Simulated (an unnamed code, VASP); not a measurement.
# Sb2S3 (Stibnite): VASP beside the unnamed code, part 2 of 2

Aim: how closely do two programs agree when they are given the same cell, functional and k mesh? The cell is taken from a series of runs on this material, whose earlier steps may have relaxed, scaled, displaced or heated it; both programs get it as it stands.

VASP 6.6.1 and the unnamed code.

So far: The starting structure; VASP: dielectric response, PBEsol.

## 2. VASP: dielectric response, PBEsol (continued)

Level of this step: PBEsol; plane waves and PAW (Sb, S) (VASP).

Numbers of over 12 decimals in the logs are rounded to 6 here.

Parts of OUTCAR (step 2):

```text
ion  position               nearest neighbor table
   1  0.649  0.250  0.964-  13 2.46  17 2.68  17 2.68  16 2.85  16 2.85
   2  0.851  0.750  0.464-  14 2.46  18 2.68  18 2.68  15 2.85  15 2.85
   3  0.149  0.250  0.536-  15 2.46  19 2.68  19 2.68  14 2.85  14 2.85
   4  0.351  0.750  0.036-  16 2.46  20 2.68  20 2.68  13 2.85  13 2.85
   5  0.529  0.750  0.674-  17 2.52   9 2.54   9 2.54  13 3.11  13 3.11  12 3.16
   6  0.971  0.250  0.174-  18 2.52  10 2.54  10 2.54  14 3.11  14 3.11  11 3.16
   7  0.029  0.750  0.826-  19 2.52  11 2.54  11 2.54  15 3.11  15 3.11  10 3.16
   8  0.471  0.250  0.326-  20 2.52  12 2.54  12 2.54  16 3.11  16 3.11   9 3.16
   9  0.625  0.250  0.561-   5 2.54   5 2.54   8 3.16
  10  0.875  0.750  0.061-   6 2.54   6 2.54   7 3.16
  11  0.125  0.250  0.939-   7 2.54   7 2.54   6 3.16
  12  0.375  0.750  0.439-   8 2.54   8 2.54   5 3.16
  13  0.450  0.250  0.877-   1 2.46   4 2.85   4 2.85   5 3.11   5 3.11
  14  0.050  0.750  0.377-   2 2.46   3 2.85   3 2.85   6 3.11   6 3.11
  15  0.950  0.250  0.623-   3 2.46   2 2.85   2 2.85   7 3.11   7 3.11
  16  0.550  0.750  0.123-   4 2.46   1 2.85   1 2.85   8 3.11   8 3.11
  17  0.708  0.750  0.808-   5 2.52   1 2.68   1 2.68
  18  0.792  0.250  0.308-   6 2.52   2 2.68   2 2.68
  19  0.208  0.750  0.692-   7 2.52   3 2.68   3 2.68
  20  0.292  0.250  0.192-   8 2.52   4 2.68   4 2.68

  LATTYP: Found a simple orthorhombic cell.
 ALAT       =     3.8389000000
 B/A-ratio  =     2.9234937091
 C/A-ratio  =     2.9464169424

 Subroutine GETGRP returns: Found  8 space group operations
 (whereof  2 operations were pure point group operations)

The static configuration has the point symmetry S_2 .
 The point group associated with its full space group is D_2h.

 Found     12 irreducible k-points:

   k-points           NKPTS =     12   k-points in BZ     NKDIM =     12   number of bands    NBANDS=     76

   dimension x,y,z NGX =    80 NGY =   28 NGZ =   80
   dimension x,y,z NGXF=   160 NGYF=   56 NGZF=  160

   ENCUT  =  400.0 eV  29.40 Ry    5.42 a.u.  18.45  6.26 18.30*2*pi/ulx,y,z

   NELECT =     112.0000    total number of electrons

 k-points in reciprocal lattice and weights: Automatic mesh
   0.00000000  0.00000000  0.00000000       0.050
   0.50000000  0.00000000  0.00000000       0.050
   0.00000000  0.20000000  0.00000000       0.100
   0.50000000  0.20000000  0.00000000       0.100
   0.00000000  0.40000000  0.00000000       0.100
   0.50000000  0.40000000  0.00000000       0.100
   0.00000000  0.00000000  0.50000000       0.050
   0.50000000  0.00000000  0.50000000       0.050
   0.00000000  0.20000000  0.50000000       0.100
   0.50000000  0.20000000  0.50000000       0.100
   0.00000000  0.40000000  0.50000000       0.100
   0.50000000  0.40000000  0.50000000       0.100

 average (electrostatic) potential at core
       1 -87.4512       2 -87.4512       3 -87.4512       4 -87.4512       5 -87.4719
       6 -87.4719       7 -87.4719       8 -87.4719       9 -85.8356      10 -85.8356
      11 -85.8356      12 -85.8356      13 -85.8812      14 -85.8812      15 -85.8812
      16 -85.8812      17 -85.9529      18 -85.9529      19 -85.9529      20 -85.9529

  Total        1.4425514     -2.0182700     -2.6766317      0.0000000     -0.0000000      0.0000000
  in kB        4.7426940     -6.6354912     -8.7999953      0.0000000     -0.0000000      0.0000000
  external PRESSURE =      -3.5642642 kB  Pullay stress =       0.0000000 kB

  energy-cutoff  :      400.00
  volume of cell :      487.32
      direct lattice vectors                 reciprocal lattice vectors
    11.311000000  0.000000000  0.000000000     0.088409513  0.000000000  0.000000000
     0.000000000  3.838900000  0.000000000     0.000000000  0.260491287  0.000000000
     0.000000000  0.000000000 11.223000000     0.000000000  0.000000000  0.089102735

 POSITION                                       TOTAL-FORCE (eV/Angst)
 -----------------------------------------------------------------------------------
      7.34548      0.95973     10.81875         0.103656     -0.000000      0.147838
      9.62102      2.87918      5.20725        -0.103656     -0.000000      0.147838
      1.68998      0.95973      6.01575         0.103656      0.000000     -0.147838
      3.96552      2.87918      0.40425        -0.103656     -0.000000     -0.147838
      5.98793      2.87918      7.56486        -0.243665      0.000000      0.099729
     10.97857      0.95973      1.95336         0.243665     -0.000000      0.099729
      0.33243      2.87918      9.26964        -0.243665      0.000000     -0.099729
      5.32307      0.95973      3.65814         0.243665     -0.000000     -0.099729
      7.06824      0.95973      6.29723         0.120790      0.000000     -0.146660
      9.89826      2.87918      0.68573        -0.120790     -0.000000     -0.146660
      1.41274      0.95973     10.53727         0.120790     -0.000000      0.146660
      4.24276      2.87918      4.92577        -0.120790      0.000000      0.146660
      5.09221      0.95973      9.84257        -0.191248     -0.000000     -0.104476
      0.56329      2.87918      4.23107         0.191248     -0.000000     -0.104476
     10.74771      0.95973      6.99193        -0.191248     -0.000000      0.104476
      6.21879      2.87918      1.38043         0.191248      0.000000      0.104476
      8.00660      2.87918      9.07032         0.101172      0.000000      0.105750
      8.95990      0.95973      3.45882        -0.101172     -0.000000      0.105750
      2.35110      2.87918      7.76418         0.101172      0.000000     -0.105750
      3.30440      0.95973      2.15268        -0.101172     -0.000000     -0.105750
 -----------------------------------------------------------------------------------
    total drift:                               -0.000000      0.000000     -0.000000

 MACROSCOPIC STATIC DIELECTRIC TENSOR (including local field effects in DFT)
 ------------------------------------------------------
           9.605656     0.000000     0.000000
           0.000000    15.301592     0.000000
           0.000000     0.000000    14.561435
 ------------------------------------------------------

 PIEZOELECTRIC TENSOR (including local field effects)  for field in x, y, z        (C/m^2)
          XX          YY          ZZ          XY          YZ          ZX
  --------------------------------------------------------------------------------
  x     0.00000     0.00000     0.00000     0.00000     0.00000     0.00000
  y     0.00000     0.00000     0.00000     0.00000     0.00000     0.00000
  z     0.00000     0.00000     0.00000     0.00000     0.00000     0.00000

 BORN EFFECTIVE CHARGES (including local field effects) (in |e|, cummulative output)
 ---------------------------------------------------------------------------------
 ion    1
    1     2.78874     0.00000    -0.22061
    2     0.00000     6.65362     0.00000
    3    -0.30753     0.00000     3.89362
 ion    2
    1     2.78874     0.00000     0.22061
    2     0.00000     6.65362     0.00000
    3     0.30753     0.00000     3.89362
 ion    3
    1     2.78874     0.00000     0.22061
    2     0.00000     6.65362     0.00000
    3     0.30753     0.00000     3.89362
 ion    4
    1     2.78874     0.00000    -0.22061
    2     0.00000     6.65362     0.00000
    3    -0.30753     0.00000     3.89362
 ion    5
    1     1.85935     0.00000    -0.02255
    2     0.00000     5.15122     0.00000
    3     1.47094     0.00000     6.13216
 ion    6
    1     1.85935     0.00000     0.02255
    2     0.00000     5.15122     0.00000
    3    -1.47094     0.00000     6.13216
 ion    7
    1     1.85935     0.00000     0.02255
    2     0.00000     5.15122     0.00000
    3    -1.47094     0.00000     6.13216
 ion    8
    1     1.85935     0.00000    -0.02255
    2     0.00000     5.15122     0.00000
    3     1.47094     0.00000     6.13216
 ion    9
    1    -1.24117     0.00000     0.39707
    2     0.00000    -4.41343     0.00000
    3     0.33670    -0.00000    -3.55195
 ion   10
    1    -1.24117     0.00000    -0.39707
    2     0.00000    -4.41343     0.00000
    3    -0.33670    -0.00000    -3.55195
 ion   11
    1    -1.24117     0.00000    -0.39707
    2     0.00000    -4.41343     0.00000
    3    -0.33670     0.00000    -3.55195
 ion   12
    1    -1.24117     0.00000     0.39707
    2     0.00000    -4.41343     0.00000
    3     0.33670     0.00000    -3.55195
 ion   13
    1    -2.04215     0.00000     0.79309
    2     0.00000    -3.69411     0.00000
    3     0.72727     0.00000    -3.31674
 ion   14
    1    -2.04215     0.00000    -0.79309
[...]
2     0.00000    -3.69730     0.00000
    3    -1.26940     0.00000    -3.15709
```

The dielectric response converges more slowly with the mesh than energies do, so tensor and charges may still move on a finer one.

## 3. The unnamed code: dielectric response, PBEsol

The unnamed code runs on its PAW soft_1 files.

The same cell, functional and mesh now go to the unnamed code, which takes its cutoff from its data sets.

File input.yaml:

```yaml
crystal:
  lattice:
    - [11.311, 0.0, 0.0]
    - [0.0, 3.8389, 0.0]
    - [0.0, 0.0, 11.223]
  atoms:
    - { symbol: Sb, position: [0.64941, 0.25, 0.96398] }
    - { symbol: Sb, position: [0.85059, 0.75, 0.46398] }
    - { symbol: Sb, position: [0.14941, 0.25, 0.53602] }
    - { symbol: Sb, position: [0.35059, 0.75, 0.03602] }
    - { symbol: Sb, position: [0.52939, 0.75, 0.67405] }
    - { symbol: Sb, position: [0.97061, 0.25, 0.17405] }
    - { symbol: Sb, position: [0.02939, 0.75, 0.82595] }
    - { symbol: Sb, position: [0.47061, 0.25, 0.32595] }
    - { symbol: S, position: [0.6249, 0.25, 0.5611] }
    - { symbol: S, position: [0.8751, 0.75, 0.0611] }
    - { symbol: S, position: [0.1249, 0.25, 0.9389] }
    - { symbol: S, position: [0.3751, 0.75, 0.4389] }
    - { symbol: S, position: [0.4502, 0.25, 0.877] }
    - { symbol: S, position: [0.0498, 0.75, 0.377] }
    - { symbol: S, position: [0.9502, 0.25, 0.623] }
    - { symbol: S, position: [0.5498, 0.75, 0.123] }
    - { symbol: S, position: [0.70786, 0.75, 0.80819] }
    - { symbol: S, position: [0.79214, 0.25, 0.30819] }
    - { symbol: S, position: [0.20786, 0.75, 0.69181] }
    - { symbol: S, position: [0.29214, 0.25, 0.19181] }
kpoints:
  mp_grid: { grid: [2, 5, 2] }
scf:
  occupations: { method: fixed }
hamiltonian:
  xc: pbesol
  pseudopotentials: { kind: paw, paw: { folder: soft_1 }, xc_functional: pbe }
dielectric: {}
```

Launch:

```bash
dft run input.yaml --threads 8 --pin off --max-ram 24576MiB --backend cpu --events-out ev --progress --plain --runs-dir out
```

The program printed:

```text
Engine: dft, aarch64-unknown-linux-gnu
Pseudopotentials: kind: paw
Pseudopotential: Sb, paw, valence charge 15, recommended cutoff 420 eV (normal), soft_1/Sb.paw
Pseudopotential: S, paw, valence charge 6, recommended cutoff 420 eV (normal), soft_1/S.paw
Functional definition: PBEsol
  exchange = pbesol_x
  correlation = pbesol_c
Crystal: 20 atoms, lattice volume = 487.323 Å³
Basis set: ecut = 420 eV, 9525 PW (Γ), exchange–correlation on 160×60×160 points (8 copies of the dense FFT grid, shifted against one another)
Bands: 116, of which v1, the nominal top of the filled ones, is band 96 counted from 1 (95 counted from 0)
Symmetry: 8 space group operations
k-points: 12 of 20 (irreducible under 1 space group operation, time reversal used)
Non-local potential: Sb, projectors of the file, l = 0: 2, l = 1: 2, l = 2: 2, l = 3: 1
Non-local potential: S, projectors of the file, l = 0: 2, l = 1: 2, l = 2: 1
PAW form: soft (Blöchl's): semilocal exchange-correlation on the pseudo side does not see the compensation charge
PAW frozen core: Sb, regenerated for the run's functional, and the local potential with it (the file was generated under x = pbe(κ = 0.804, μ = 0.219515), c = pbe(β = 0.066725))
PAW frozen core: S, regenerated for the run's functional, and the local potential with it (the file was generated under x = pbe(κ = 0.804, μ = 0.219515), c = pbe(β = 0.066725))
PAW one-centre angular grid: Sb, 590 points (default); XC on 64 Gauss nodes
PAW one-centre angular grid: S, 110 points (default); XC on 64 Gauss nodes
Initial density: superposition of atomic densities (chi_scale 0.1, normalization cell, long waves kept (reshape's long-wave potential 0.02 eV rms))
Initial wavefunctions: pseudopotential atomic-orbital guess
Functional: x = pbesol(κ = 0.804, μ = 0.123457), c = pbesol(β = 0.046)
SCF iter   1: F=—  HF=-61890.642900 eV  |F-HF|=—  |Δ(HF+E_count)|=         —  Δρ=2.59e-2  dr2=3.50e0  ethr=3.10e-3  ⟨swp⟩=5.0  Hψ=4964  notcnv=0  defer=192
preconditioner: auto → Resta (q_TF=auto, 2.336 Å⁻¹)  ε∞=5.2  [insulator: Δε(μ)=1.426 eV  Ē_g=8.678 eV  n_scr=110 (ndim 8)  ℏωp=17.8 eV  f_vac=0.006  ε∞_Penn≈5.2]
SCF iter   2: F=—  HF=-61889.943495 eV  |F-HF|=—  |Δ(HF+E_count)|=   6.99e-1  Δρ=1.40e-2  dr2=8.23e-1  ethr=1.82e-3  ⟨swp⟩=2.0  Hψ=1637  notcnv=0  defer=210
SCF iter   3: F=—  HF=-61889.825766 eV  |F-HF|=—  |Δ(HF+E_count)|=   1.18e-1  Δρ=2.86e-3  dr2=3.87e-2  ethr=4.28e-4  ⟨swp⟩=2.2  Hψ=1697  notcnv=0  defer=213
SCF iter   4: F=—  HF=-61889.832807 eV  |F-HF|=—  |Δ(HF+E_count)|=   7.04e-3  Δρ=6.31e-4  dr2=3.10e-3  ethr=2.02e-5  ⟨swp⟩=2.0  Hψ=1846  notcnv=0  defer=216
SCF iter   5: F=—  HF=-61889.835133 eV  |F-HF|=—  |Δ(HF+E_count)|=   2.33e-3  Δρ=2.13e-4  dr2=4.26e-4  ethr=1.62e-6  ⟨swp⟩=2.0  Hψ=1856  notcnv=0  defer=216
SCF iter   6: F=—  HF=-61889.835662 eV  |F-HF|=—  |Δ(HF+E_count)|=   5.29e-4  Δρ=8.99e-5  dr2=8.38e-5  ethr=2.22e-7  ⟨swp⟩=2.0  Hψ=1886  notcnv=0  defer=213
SCF iter   7: F=—  HF=-61889.835709 eV  |F-HF|=—  |Δ(HF+E_count)|=   4.62e-5  Δρ=3.00e-5  dr2=7.51e-6  ethr=4.37e-8  ⟨swp⟩=2.0  Hψ=1843  notcnv=0  defer=179
SCF iter   8: F=—  HF=-61889.835198 eV  |F-HF|=—  |Δ(HF+E_count)|=   5.10e-4  Δρ=1.04e-5  dr2=8.15e-7  ethr=3.91e-9  ⟨swp⟩=2.1  Hψ=2032  notcnv=0  defer=176
SCF iter   9: F=—  HF=-61889.835199 eV  |F-HF|=—  |Δ(HF+E_count)|=   6.58e-7  Δρ=3.00e-6  dr2=6.11e-8  ethr=4.24e-10  ⟨swp⟩=2.0  Hψ=2272  notcnv=0  defer=176
SCF iter  10: F=—  HF=-61889.835199 eV  |F-HF|=—  |Δ(HF+E_count)|=   3.33e-8  Δρ=9.62e-7  dr2=7.05e-9  ethr=3.18e-11  ⟨swp⟩=2.0  Hψ=2272  notcnv=0  defer=176
SCF iter  11: F=—  HF=-61889.835199 eV  |F-HF|=—  |Δ(HF+E_count)|=   3.00e-9  Δρ=3.62e-7  dr2=1.23e-9  ethr=3.67e-12  ⟨swp⟩=2.0  Hψ=1836  notcnv=0  defer=176
SCF iter  12: F=—  HF=-61889.835199 eV  |F-HF|=—  |Δ(HF+E_count)|=  1.60e-10  Δρ=1.37e-7  dr2=1.85e-10  ethr=1.00e-12  ⟨swp⟩=2.0  Hψ=1687  notcnv=0  defer=176
SCF iter  13: F=-61889.835199 eV  HF=-61889.835199 eV  |F-HF|=1.46e-11  |Δ(HF+E_count)|=  3.64e-11  Δρ=6.27e-8  dr2=4.34e-11  ethr=1.00e-12  ⟨swp⟩=12.2  Hψ=6777  notcnv=0
SCF 1 converged in 13 iterations: F = -61889.835199 eV  dr2 = 4.34e-11
  greatest PAW one-centre occupation: 0.997 electrons in one spin orbital (limit 2), on the Sb atom at site 3 (counted from 0), in its partial waves of l = 2
NSCF: frozen V_eff on 4 k-points
DFPT response loops at Γ: preconditioner auto → Resta (q_TF=auto, 2.336 Å⁻¹)  ε∞=7.0 (no band partly filled); β = 1.00, the filter's whole step (`scf.mixing.beta` (0.50) is not read by the response loops at its default; to damp them type it under 1.00, their step now; it binds the ground state too); Broyden in place of MSR1
── the response to a field inside a basis, on 6×16×6 k-points: an SCF that follows is theirs, and a resumed run solves both again ──
[...]
SCF 1 converged in 6 iterations: F = -61889.412419 eV  dr2 = 1.07e-8
  greatest PAW one-centre occupation: 0.997 electrons in one spin orbital (limit 2), on the Sb atom at site 1 (counted from 0), in its partial waves of l = 2
DFPT response loops at Γ: preconditioner auto → Resta (q_TF=auto, 2.336 Å⁻¹)  ε∞=6.8 (no band partly filled); β = 1.00, the filter's whole step (`scf.mixing.beta` (0.50) is not read by the response loops at its default; to damp them type it under 1.00, their step now; it binds the ground state too); Broyden in place of MSR1
SCF converged after 13 iterations
Free energy (F): -61889.835199 eV
Harris-Foulkes:  -61889.835199 eV  (|F-HF|=1.46e-11)
Internal energy: -61889.835199 eV  (E = F + TS)
E sigma→0 (E₀):  -61889.835199 eV
Fermi energy:    7.229092 eV
--- Per-component energies (eV) ---
  E_band       = -1535.185254
  E_kinetic    = 2553.461746
  E_local      = -15866.628188  (includes V_loc(G=0)·N_el)
  E_nonlocal   = 3536.134196
  E_hartree    = 6445.591422
  E_xc         = -1843.854434
  E_vxc        = -1718.470627  (∫ρ·V_xc dr)
  E_paw        = -42824.003135  (= ΣΔE_a)
  E_vpaw       = -2930.866265  (= ΣTr[D̂ρ^β])
  E_aug_tail   = 0.001058  (compensation charges beyond the density's cutoff)
  E_ewald      = -13893.936097
  E_core_change = 3.398233  (= ΣΔE_core)
  E_smearing   = -0.000000  (= −TS)
  E_closure    = 0.000000  (closes the sum)
  Σ components = -61889.835199   (vs F -61889.835199, Δ=0.00e0)
--- Band table (eV; the first three rows and the last of 12) ---
  k-point 0: bands = [... 92 lower, 7.0134, 7.0233, 7.0263, 7.2291, 8.5650, 8.7127, 8.7471, 8.9600, ... 16 higher]
  k-point 1: bands = [... 92 lower, 7.0296, 7.0296, 7.1479, 7.1479, 8.4650, 8.4650, 9.2804, 9.2804, ... 16 higher]
  k-point 2: bands = [... 92 lower, 6.7145, 6.8693, 6.8747, 7.0425, 8.8212, 9.0790, 9.5254, 9.6057, ... 16 higher]
  k-point 11: bands = [... 92 lower, 6.5321, 6.5321, 6.5707, 6.5707, 9.1683, 9.1683, 9.3178, 9.3178, ... 16 higher]
--- Dielectric response (ions clamped): 3 representative field directions + reference, inside a basis on a mesh of 576 k-points (Σ response iterations 21) ---
  ε∞ (high-frequency dielectric tensor):
        9.297351     0.000000     0.000000
        0.000000    16.042621     0.000000
        0.000000     0.000000    14.371000
  Born effective charges Z* (e; rows j = field, columns β = displacement):
    site 0:
         2.79689   -0.00000   -0.25674
        -0.00000    6.69595    0.00000
        -0.33544    0.00000    3.89899
    site 1:
         2.79689    0.00000    0.25674
         0.00000    6.69595    0.00000
         0.33544    0.00000    3.89899
    site 2:
         2.79689    0.00000    0.25674
         0.00000    6.69595    0.00000
         0.33544    0.00000    3.89899
    site 3:
         2.79689   -0.00000   -0.25674
        -0.00000    6.69595    0.00000
        -0.33544    0.00000    3.89899
    site 4:
         1.91825    0.00000   -0.04651
         0.00000    5.26279    0.00000
         1.45583    0.00000    6.15916
    site 5:
         1.91825    0.00000    0.04651
        -0.00000    5.26279    0.00000
        -1.45583    0.00000    6.15916
    site 6:
         1.91825    0.00000    0.04651
        -0.00000    5.26279    0.00000
        -1.45583    0.00000    6.15916
    site 7:
[...]
site 8:
[...]
site 9:
[...]
site 10:
[...]
site 11:
[...]
site 12:
[...]
site 13:
[...]
site 14:
[...]
site 15:
[...]
site 16:
[...]
site 17:
[...]
0.00000   -3.68801   -0.00000
         1.21320   -0.00000   -3.13297
    site 18:
        -1.38672   -0.00000    0.08312
         0.00000   -3.68801   -0.00000
         1.21320   -0.00000   -3.13297
    site 19:
        -1.38672   -0.00000   -0.08312
        -0.00000   -3.68801   -0.00000
        -1.21320   -0.00000   -3.13297
  Z* charge neutrality: 1.009e-1 e pre-enforcement
  solved inside a basis spanned on kpoints, on 6×16×6 k-points, taken by the longest dipole's decay: ε∞ is read to err by 1.3e-1, Z* by 1.2e-1 e (field_mesh: kpoints solves on kpoints); Z* is corrected for what the basis lacks
```

Run time: 6.5 min. Hardware: 8 threads of Arm Neoverse V1, shared host; peak memory 6.4 GiB.

## 4. Differences

Known differences besides the potentials themselves: fixed occupations in the unnamed code, narrow Gaussian smearing in VASP; VASP's response is taken on the typed mesh, the unnamed code refines its own for the field response alone; the data sets hold 192 valence electrons in the unnamed code (on its PAW soft_1 files) and 112 in VASP; the cutoff is 420 eV in the unnamed code and 400 eV in VASP; the unnamed code makes its cores anew for this functional, VASP keeps those of its PBE data sets. Total energies have different zeros and are not compared.

The two programs side by side:

| quantity | unnamed code | VASP | difference |
| --- | --- | --- | --- |
| ε∞ xx | 9.30 | 9.61 | -3.21 % |
| ε∞ yy | 16.04 | 15.30 | +4.84 % |
| ε∞ zz | 14.37 | 14.56 | -1.31 % |

## 5. What came out

| Property | Result |
| --- | --- |
| difference in ε∞ yy (dielectric response, PBEsol) | 4.8 % |

**Reading.** The difference in ε∞ yy is 4.8 % (dielectric response, PBEsol), at about the 5 % picked in this series as the mark of a large difference. The data sets hold unlike numbers of valence electrons (192 in the unnamed code and 112 in VASP), so part of the differences may come from the potentials. Such differences can come from data sets, numerical settings and the points named under the comparisons, not from the functional's error against experiment.

[Lines on the potential files, build, host, timing and source positions are cut from VASP's logs without a mark.]

[Logs are printed without paths, hosts, clocks, repeated set-up lines and the standing remarks that a program may print on its own settings, such as how far it seeks lower states.]

[Hosts, paths, dates, database ids (printed as entryN), source tags and the programs' standing remarks are cut or masked in the printed files.]

[VASP runs that did not converge can be left out without a line of their own.]
